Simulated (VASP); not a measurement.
# Cd2S (P3m1) in VASP: further runs

Runs on Cd2S. Level: LDA. Tasks: single point, relaxation of cell and atoms.

Everything below comes from runs of VASP 6.6.1. Logs are shortened: lines on timing, memory, paths and dates and some standing lists are left out, and cuts for length are marked.

### 1 The cell of the first run

It takes space group P3m1 (No. 156, trigonal). Conventional cell: a = 3.799 Å, b = 3.799 Å, c = 5.606 Å, α = 90.00°, β = 90.00°, γ = 120.00°. Within 3.3 Å of Cd (site symmetry 3m) lie 3 S at 2.52 Å and 3 Cd at 2.92 Å. Within 3.2 Å of Cd (site symmetry 3m) lie 2 S at 2.44 to 3.17 Å and 3 Cd at 2.92 Å. S (site symmetry 3m) has 5 Cd at 2.44 to 3.17 Å within 3.2 Å.

### 2 Single point, LDA

INCAR

```
SYSTEM = Cd2S
  PREC = Accurate
  ENCUT = 520
  EDIFF = 1E-6
  ISMEAR = -1
  SIGMA = 0.1
  LREAL = .False.
  LASPH = .True.
  NELM = 80
  ALGO = Normal
  ISIF = 2
  LWAVE = .False.
  LCHARG = .True.
  GGA = CA
  LELF = .True.
  LVHAR = .True.
  NBANDS = 22
```

KPOINTS

```
Automatic mesh
0
Gamma
  10 10 6
  0 0 0
```

POSCAR

```
Cd2S
1.0
    3.7986778097      0.0000000000      0.0000000000
   -1.8993389049      3.2897514840      0.0000000000
    0.0000000000      0.0000000000      5.6062453190
Cd S
2 1
Direct
    0.6666666667      0.3333333333      0.5853898080
    0.3333333333      0.6666666667      0.9284311537
    0.3333333333      0.6666666667      0.3633360383
```

Potentials or basis: VASP PAW LDA potentials, release 64 (Cd, S).

Command:

```sh
$ cat potpaw_LDA.64/Cd/POTCAR potpaw_LDA.64/S/POTCAR > POTCAR
$ mpirun -np 1 vasp_std > vasp.out
```

OUTCAR:

```text
SYSTEM = Cd2S
   PREC = Accurate
   ENCUT = 520
   EDIFF = 1E-6
   ISMEAR = -1
   LREAL = .False.
   LASPH = .True.
   NELM = 80
   ISIF = 2
   GGA = CA

 ion  position               nearest neighbor table
   1  0.667  0.333  0.585-   3 2.52   3 2.52   3 2.52   2 2.92   2 2.92   2 2.92
   2  0.333  0.667  0.928-   3 2.44   1 2.92   1 2.92   1 2.92   3 3.17
   3  0.333  0.667  0.363-   2 2.44   1 2.52   1 2.52   1 2.52   2 3.17

  LATTYP: Found a hexagonal cell.
 ALAT       =     3.7986778097
 C/A-ratio  =     1.4758412268

  Lattice vectors:

 A1 = (   3.7986778097,   0.0000000000,   0.0000000000)
 A2 = (  -1.8993389049,   3.2897514840,   0.0000000000)
 A3 = (   0.0000000000,   0.0000000000,   5.6062453190)

Analysis of symmetry for initial positions (statically):
=====================================================================
 Subroutine PRICEL returns:
 Original cell was already a primitive cell.

 Routine SETGRP: Setting up the symmetry group for a
 hexagonal supercell.

 Subroutine GETGRP returns: Found  6 space group operations
 (whereof  6 operations were pure point group operations)
 out of a pool of 24 trial point group operations.

The static configuration has the point symmetry C_3v.

Analysis of symmetry for dynamics (positions and initial velocities):
=====================================================================
 Subroutine PRICEL returns:
 Original cell was already a primitive cell.

 Routine SETGRP: Setting up the symmetry group for a
 hexagonal supercell.

 Subroutine GETGRP returns: Found  6 space group operations
 (whereof  6 operations were pure point group operations)
 out of a pool of 24 trial point group operations.

The dynamic configuration has the point symmetry C_3v.

 Subroutine INISYM returns: Found  6 space group operations
 (whereof  6 operations are pure point group operations),
 and found     1 'primitive' translations

----------------------------------------------------------------------------------------

                                     Primitive cell

  volume of cell :      70.0596

  direct lattice vectors                    reciprocal lattice vectors
     3.798677810  0.000000000  0.000000000     0.263249491  0.151987165  0.000000000
    -1.899338905  3.289751484  0.000000000     0.000000000  0.303974329  0.000000000
[... 77 lines left out ...]
 SYSTEM =  Cd2S
   PREC   = accura    normal or accurate (medium, high low for compatibility)
   ISTART =      0    job   : 0-new  1-cont  2-samecut
   ICHARG =      2    charge: 1-file 2-atom 10-const
   ISPIN  =      1    spin polarized calculation?
   LNONCOLLINEAR =      F non collinear calculations
   LSORBIT =      F    spin-orbit coupling
   LASPH  =      T    aspherical Exc in radial PAW
   ENCUT  =  520.0 eV  38.22 Ry    6.18 a.u.   7.06  7.06 10.42*2*pi/ulx,y,z
   NELM   =     80;   NELMIN=  2; NELMDL= -5     # of ELM steps
   EDIFF  = 0.1E-05   stopping-criterion for ELM
   LREAL  =      F    real-space projection
   EDIFFG = 0.1E-04   stopping-criterion for IOM
   NSW    =      0    number of steps for IOM
   IBRION =     -1    ionic relax: 0-MD 1-quasi-New 2-CG
   NFREE  =      0    steps in history (QN), initial steepest desc. (CG)
   ISIF   =      2    stress and relaxation
   ISYM   =      2    0-nonsym 1-usesym 2-fastsym
   POTIM  = 0.5000    time-step for ionic-motion
   TEBEG  =    0.0;   TEEND  =   0.0 temperature during run
   PSTRESS=    0.0 pullay stress
   NELECT =      30.0000    total number of electrons
   NUPDOWN=      -1.0000    fix difference up-down
   EMIN   =  10.00;   EMAX   =-10.00  energy-range for DOS
   EFERMI =   0.00;   METHOD = LEGACY
   ISMEAR =    -1;   SIGMA  =   0.10  broadening in eV -4-tet -1-fermi 0-gaus
   EFERMI_NEDOS =   21; number of points for ismear=-14 and -15
   IALGO  =     38    algorithm
   IMIX   =      4    mixing-type and parameters
     AMIX     =   0.40;   BMIX     =  1.00
     AMIX_MAG =   1.60;   BMIX_MAG =  1.00
  volume/ion in A,a.u.               =      23.35       157.60
  Fermi-wavevector in a.u.,A,eV,Ry     =   1.233936  2.331801 20.716210  1.522599
  Thomas-Fermi vector in A             =   2.368646
   LORBIT       =      0    0 simple, 1 ext, 2 COOP (PROOUT), +10 PAW based schemes
   GGA     = CA    functional components
   LHFCALC =     F    Hartree Fock is set to
   AEXX    =    0.0000 exact exchange contribution
   IVDW    =     0    specifies the selected vdW correction
   LEPSILON=     F    determine dielectric tensor
   LRPA    =     F    only Hartree local field effects (RPA)
 non-spin polarized calculation
  energy-cutoff  :      520.00
  volume of cell :       70.06
 maximum number of plane-waves:      1904
   NGX = 15   NGY = 15   NGZ = 21

 number of electron      29.9999993 magnetization

 Free energy of the ion-electron system (eV)
  ---------------------------------------------------
  ext. energy  EPLUGINS =         0.00000000
  ---------------------------------------------------
  free energy    TOTEN  =        -8.20665108 eV

  energy without entropy =       -8.19804076  energy(sigma->0) =       -8.20234592

 E-fermi :   2.0778     XC(G=0): -10.2421

 val. band max:        2.0755665836   @ k =   0.5000   0.0000   0.1667
 cond. band min:       2.3796133418   @ k =   0.5000   0.0000   0.0000
 fundamental gap:      0.3040467583
 Fermi energy:         2.0778363097

 k-point     1 :       0.0000    0.0000    0.0000
  band No.  band energies     occupation
      1     -11.1562      2.00000
      2      -6.7095      2.00000
      3      -6.7095      2.00000
      4      -6.6036      2.00000
      5      -6.6036      2.00000
      6      -6.5274      2.00000
[... 589 lines left out ...]
     21      10.8864      0.00000
     22      11.1293      0.00000

 [... further k-points ...]
[... 5 lines left out ...]
  --------------------------------------------------------------------------------------
  -------------------------------------------------------------------------------------
  Total        0.1912103      0.1912103      0.3268251     -0.0000000      0.0000000     -0.0000000
  in kB        4.3727450      4.3727450      7.4740891     -0.0000000      0.0000000     -0.0000000
  external PRESSURE =       5.4065263 kB  Pullay stress =       0.0000000 kB

 VOLUME and BASIS-vectors are now :
 -----------------------------------------------------------------------------
  energy-cutoff  :      520.00
  volume of cell :       70.06
      direct lattice vectors                 reciprocal lattice vectors
     3.798677810  0.000000000  0.000000000     0.263249491  0.151987165  0.000000000
    -1.899338905  3.289751484  0.000000000     0.000000000  0.303974329  0.000000000
     0.000000000  0.000000000  5.606245319     0.000000000  0.000000000  0.178372501

 POSITION                                       TOTAL-FORCE (eV/Angst)
 -----------------------------------------------------------------------------------
      1.89934      1.09658      3.28184        -0.000000      0.000000      0.024928
     -0.00000      2.19317      5.20501         0.000000     -0.000000     -0.022260
     -0.00000      2.19317      2.03695         0.000000     -0.000000     -0.002668
 -----------------------------------------------------------------------------------
    total drift:                                0.000000     -0.000000     -0.000120

  FREE ENERGIE OF THE ION-ELECTRON SYSTEM (eV)
  ---------------------------------------------------
  free  energy   TOTEN  =        -8.2066510836 eV

  energy  without entropy=       -8.1980407642  energy(sigma->0) =       -8.20234592
```

stdout:

```text
POSCAR found type information on POSCAR CdS
 POSCAR found :  2 types and       3 ions
 scaLAPACK will be used
 LDA part: xc-table for (Slater(with rela. corr.)+CA(PZ))
 , standard interpolation
 POSCAR, INCAR and KPOINTS ok, starting setup
 FFT: planning ... GRIDC
 FFT: planning ... GRID_SOFT
 FFT: planning ... GRID
 WAVECAR not read
 entering main loop
```

It took 36 s on 1 thread of Intel Xeon 6975P-C (Granite Rapids), shared host; peak memory 0.21 GiB.

What came out:

| Property | Result |
| --- | --- |
| Free energy | -8.2067 eV |
| Pressure | 0.5 GPa |
| Largest force | 0.025 eV/Å |
| Band gap on the k mesh | 0.20 eV (least direct gap 0.81 eV) |

Forces in eV/Å, atoms in the order of the input:
```
Cd   0.000  0.000  0.025
Cd   0.000  0.000 -0.022
S    0.000  0.000 -0.003
```

Stress tensor (GPa, compression positive):
```
0.44 0.00 0.00
0.00 0.44 0.00
0.00 0.00 0.75
```

Levels at points of the mesh, in eV from the valence-band top:
| k point | band 11 | band 12 | band 13 | band 14 | band 15 | band 16 | band 17 | band 18 | band 19 | band 20 |
| --- | --- | --- | --- | --- | --- | --- | --- | --- | --- | --- |
| (0.00, 0.00, 0.00) | -7.60 | -4.86 | -4.00 | -0.50 | -0.50 | 3.63 | 5.45 | 7.17 | 7.17 | 8.99 |
| (0.50, 0.00, 0.00) | -7.43 | -4.86 | -3.21 | -1.57 | -1.21 | 0.50 | 3.33 | 4.91 | 6.23 | 7.93 |
| (0.00, 0.00, 0.50) | -7.61 | -6.55 | -0.41 | -0.41 | -0.17 | 1.54 | 4.93 | 6.75 | 6.75 | 8.43 |
| (0.50, 0.00, 0.50) | -7.47 | -4.33 | -3.92 | -1.30 | -1.27 | 1.91 | 3.69 | 4.61 | 5.98 | 6.81 |

A k mesh can miss the band edges.

### 3 Relaxation of cell and atoms, LDA

This run uses another cell than the first one, of 26.33 Å³/atom.

INCAR

```
SYSTEM = Cd2S
PREC = Accurate
ENCUT = 600
EDIFF = 1E-7
ISMEAR = -1
SIGMA = 0.1
LREAL = .FALSE.
LASPH = .TRUE.
NELM = 60
ALGO = Normal
ISIF = 3
LWAVE = .FALSE.
LCHARG = .FALSE.
GGA = CA
IBRION = 2
NSW = 80
EDIFFG = -0.03
```

KPOINTS

```
Automatic mesh
0
G
  10 10 6
  0 0 0
```

POSCAR

```
Cd2S
1.0
    3.9626700000      0.0000000000      0.0000000000
   -1.9813350000      3.4317728868      0.0000000000
    0.0000000000      0.0000000000      5.8091920000
Cd S
2 1
Direct
    0.6666666667      0.3333333333      0.5787350000
    0.3333333333      0.6666666667      0.9327170000
    0.3333333333      0.6666666667      0.3657050000
```

Potentials or basis: VASP PAW LDA potentials, release 64 (Cd, S).

Command:

```sh
$ cat potpaw_LDA.64/Cd/POTCAR potpaw_LDA.64/S/POTCAR > POTCAR
$ mpirun -np 1 vasp_std > vasp.out
```

OUTCAR:

```text
SYSTEM = Cd2S
   PREC = Accurate
   ENCUT = 600
   EDIFF = 1E-7
   ISMEAR = -1
   LREAL = .FALSE.
   LASPH = .TRUE.
   NELM = 60
   ISIF = 3
   GGA = CA
   IBRION = 2
   NSW = 80
   EDIFFG = -0.03

 ion  position               nearest neighbor table
   1  0.667  0.333  0.579-   3 2.60   3 2.60   3 2.60   2 3.08   2 3.08   2 3.08
   2  0.333  0.667  0.933-   3 2.52   1 3.08   1 3.08   1 3.08
   3  0.333  0.667  0.366-   2 2.52   1 2.60   1 2.60   1 2.60

  LATTYP: Found a hexagonal cell.
 ALAT       =     3.9626700000
 C/A-ratio  =     1.4659792514

  Lattice vectors:

 A1 = (   3.9626700000,   0.0000000000,   0.0000000000)
 A2 = (  -1.9813350000,   3.4317728868,   0.0000000000)
 A3 = (   0.0000000000,   0.0000000000,   5.8091920000)

Analysis of symmetry for initial positions (statically):
=====================================================================
 Subroutine PRICEL returns:
[... 179 lines left out ...]
 fundamental gap:      0.2965123517
 Fermi energy:         1.2834024490

 k-point     1 :       0.0000    0.0000    0.0000
  band No.  band energies     occupation
      1     -11.4651      2.00000
      2      -7.2144      2.00000
      3      -7.2144      2.00000
      4      -7.1304      2.00000
      5      -7.1304      2.00000
      6      -7.0416      2.00000
[... 814 lines left out ...]
--------------------------------------- Ionic step        9  -------------------------------------------

 number of electron      30.0000008 magnetization

 Free energy of the ion-electron system (eV)
  ---------------------------------------------------
  ext. energy  EPLUGINS =         0.00000000
  ---------------------------------------------------
  free energy    TOTEN  =        -8.21078185 eV

  energy without entropy =       -8.20203448  energy(sigma->0) =       -8.20640817

 E-fermi :   2.0159     XC(G=0): -10.1976

 val. band max:        2.0133298656   @ k =   0.5000   0.0000   0.1667
 cond. band min:       2.3177597177   @ k =   0.4000   0.1000   0.1667
 fundamental gap:      0.3044298522
 Fermi energy:         2.0159277687

 k-point     1 :       0.0000    0.0000    0.0000
  band No.  band energies     occupation
      1     -11.1784      2.00000
      2      -6.7573      2.00000
      3      -6.7573      2.00000
      4      -6.6511      2.00000
      5      -6.6511      2.00000
      6      -6.5713      2.00000
[... 549 lines left out ...]
  FREE ENERGIE OF THE ION-ELECTRON SYSTEM (eV)
  ---------------------------------------------------
  free  energy   TOTEN  =        -8.2107818519 eV

  energy  without entropy=       -8.2020344804  energy(sigma->0) =       -8.20640817

 reached required accuracy - stopping structural energy minimisation
```

Run time: 3.6 min. Hardware: 1 thread of Intel Xeon 6975P-C (Granite Rapids), shared host; peak memory 0.27 GiB.

What came out:

- Free energy: -8.2108 eV
- Relaxed volume: 23.56 Å³/atom
- Relaxed cell: a = 3.813 Å, b = 3.813 Å, c = 5.615 Å, α = 90.00°, β = 90.00°, γ = 120.00°
- Space group after relaxing (to 0.1 Å): P3m1 (No. 156)
- Energy gained by relaxing: 43.7 meV/atom
- Ionic steps: 9
- Pressure after relaxing: 0.0 GPa
- Largest force after relaxing: 0.010 eV/Å
- Band gap on the k mesh: 0.20 eV (least direct gap 0.81 eV)

Forces in eV/Å, atoms in the order of the input:
```
Cd   0.000  0.000 -0.003
Cd   0.000  0.000  0.010
S    0.000  0.000 -0.007
```

Step by step:
```tsv
step	energy change (eV)	largest force (eV/Å)	pressure (GPa)	volume (Å³)
1	0.0000	0.1550	-4.67	79.00
2	-0.1106	0.4020	1.11	70.55
3	-0.1164	0.3100	-0.14	71.93
4	-0.1257	0.2268	-0.01	71.31
5	-0.1273	0.2227	0.10	70.92
6	-0.1305	0.0855	-0.08	70.89
7	-0.1308	0.0360	-0.15	70.87
8	-0.1309	0.0041	0.09	70.60
9	-0.1310	0.0101	0.00	70.69
```

Final structure:
```
Cd S
1.0
     3.81284    0.00000    0.00000
    -1.90642    3.30202    0.00000
     0.00000    0.00000    5.61503
Cd S
2 1
Direct
  0.66667 0.33333 0.58531
  0.33333 0.66667 0.92800
  0.33333 0.66667 0.36385
```

### 4 Relaxation of cell and atoms, LDA, target pressure 5 GPa, at which the enthalpy is minimised

This run uses another cell than the first one, of 26.33 Å³/atom.

INCAR

```
PREC = Accurate
ENCUT = 600
EDIFF = 1E-6
ISMEAR = -1
SIGMA = 0.1
LREAL = F
LASPH = T
NELM = 100
ALGO = Normal
ISIF = 3
LWAVE = F
LCHARG = F
GGA = CA
IBRION = 2
NSW = 80
EDIFFG = -0.03
PSTRESS = 50.0
```

KPOINTS

```
regular mesh
0
Gamma
  10 10 6
```

POSCAR is that of step 3.

Command:

```sh
$ cat potpaw_LDA.64/Cd/POTCAR potpaw_LDA.64/S/POTCAR > POTCAR
$ mpirun -np 1 vasp_std > vasp.out
```

It took 4.1 min on 1 thread of Intel Xeon 6975P-C (Granite Rapids), shared host; peak memory 0.28 GiB.

The run converged. Its results:

```yaml
Free_energy: -8.1260 eV
Relaxed_volume: 21.57 Å³/atom
Relaxed_cell: a = 3.647 Å, b = 3.647 Å, c = 5.616 Å, α = 90.00°, β = 90.00°, γ = 120.00°
Space_group_after_relaxing_to_0.1_Å: P3m1 (No. 156)
Energy_change_on_relaxing_the_run_minimises_the_enthalpy: -15.4 meV/atom
Ionic_steps: 12
Pressure_after_relaxing: 5.0 GPa
Largest_force_after_relaxing: 0.030 eV/Å
Band_gap_on_the_k_mesh: 0.21 eV (least direct gap 0.85 eV)
```

Forces on the atoms (eV/Å):
```
Cd   0.000  0.000  0.030
Cd   0.000  0.000 -0.016
S    0.000  0.000 -0.014
```

Stress tensor (GPa, compression positive):
```
4.92 0.00 0.00
0.00 4.92 0.00
0.00 0.00 5.02
```

The path:
| step | energy change (eV) | largest force (eV/Å) | pressure (GPa) | volume (Å³) |
| --- | --- | --- | --- | --- |
| 1 | 0.0000 | 0.1552 | -4.67 | 79.00 |
| 2 | 0.2015 | 1.0836 | 12.04 | 62.18 |
| 3 | -0.0515 | 0.6420 | 4.72 | 66.98 |
| 4 | -0.0583 | 0.4410 | 5.01 | 65.92 |
| 5 | -0.0455 | 0.5844 | 5.25 | 65.32 |
| 6 | -0.0577 | 0.1995 | 4.65 | 65.21 |
| 7 | -0.0575 | 0.1853 | 4.57 | 65.19 |
| 8 | -0.0408 | 0.0486 | 5.36 | 64.60 |
| 9 | -0.0426 | 0.0554 | 5.25 | 64.65 |
| 10 | -0.0453 | 0.0064 | 5.06 | 64.69 |
| 11 | -0.0463 | 0.0351 | 4.94 | 64.71 |
| 12 | -0.0462 | 0.0298 | 4.96 | 64.71 |

Final structure:
```
CELL_PARAMETERS angstrom
3.64745 0.00000 0.00000
-1.82373 3.15879 0.00000
0.00000 0.00000 5.61625
ATOMIC_POSITIONS crystal
Cd 0.66667 0.33333 0.59013
Cd 0.33333 0.66667 0.93048
S 0.33333 0.66667 0.35655
```

Levels at points of the mesh, in eV from the valence-band top:
```csv
k point,band 11,band 12,band 13,band 14,band 15,band 16,band 17,band 18,band 19
"(0.00, 0.00, 0.00)",-7.54,-5.16,-4.29,-0.08,-0.08,4.38,5.65,7.88,7.88
"(0.50, 0.00, 0.00)",-7.34,-4.90,-3.19,-1.26,-1.11,0.44,3.35,5.37,6.74
"(0.00, 0.00, 0.50)",-7.56,-6.93,-0.45,0.00,0.00,1.75,5.38,7.49,7.49
"(0.50, 0.00, 0.50)",-7.40,-4.34,-3.85,-1.48,-0.94,2.00,4.03,5.01,6.18
```

Caveat: the cell is relaxed towards a set pressure, so the run minimises the enthalpy, not the energy; the volume moved by over 15 % at a fixed basis, so the end points are rough. A k mesh can miss the band edges.

### 5 The runs side by side

| task | cell | cutoff (eV) | gap on the mesh (eV) | pressure (GPa) | largest force (eV/Å) |
| --- | --- | --- | --- | --- | --- |
| single point | a = 3.799, b = 3.799, c = 5.606 Å, angles 90.0, 90.0, 120.0°, 3 atoms, atomic positions A | 520 | 0.20 | 0.5 | 0.02 |
| relaxation of cell and atoms | relaxed from a = 3.963, b = 3.963, c = 5.809 Å, angles 90.0, 90.0, 120.0°, 3 atoms, atomic positions B | 600 | 0.20 | 0.0 | 0.01 |
| relaxation of cell and atoms | relaxed to 5 GPa from a = 3.963, b = 3.963, c = 5.809 Å, angles 90.0, 90.0, 120.0°, 3 atoms, atomic positions B | 600 | 0.21 | 5.0 | 0.03 |

Alike in all rows: level LDA; potentials or basis VASP PAW LDA potentials, release 64 (Cd, S); no spin polarisation; k mesh 10 × 10 × 6; smearing fermi-dirac 0.1 eV.

Caveats: the cell is relaxed towards a set pressure, so the run minimises the enthalpy, not the energy (at least some runs); the volume moved by over 15 % at a fixed basis, so the end points are rough (at least some runs).

Total energies depend on the potentials used, so only differences within one code and one set of settings carry meaning.
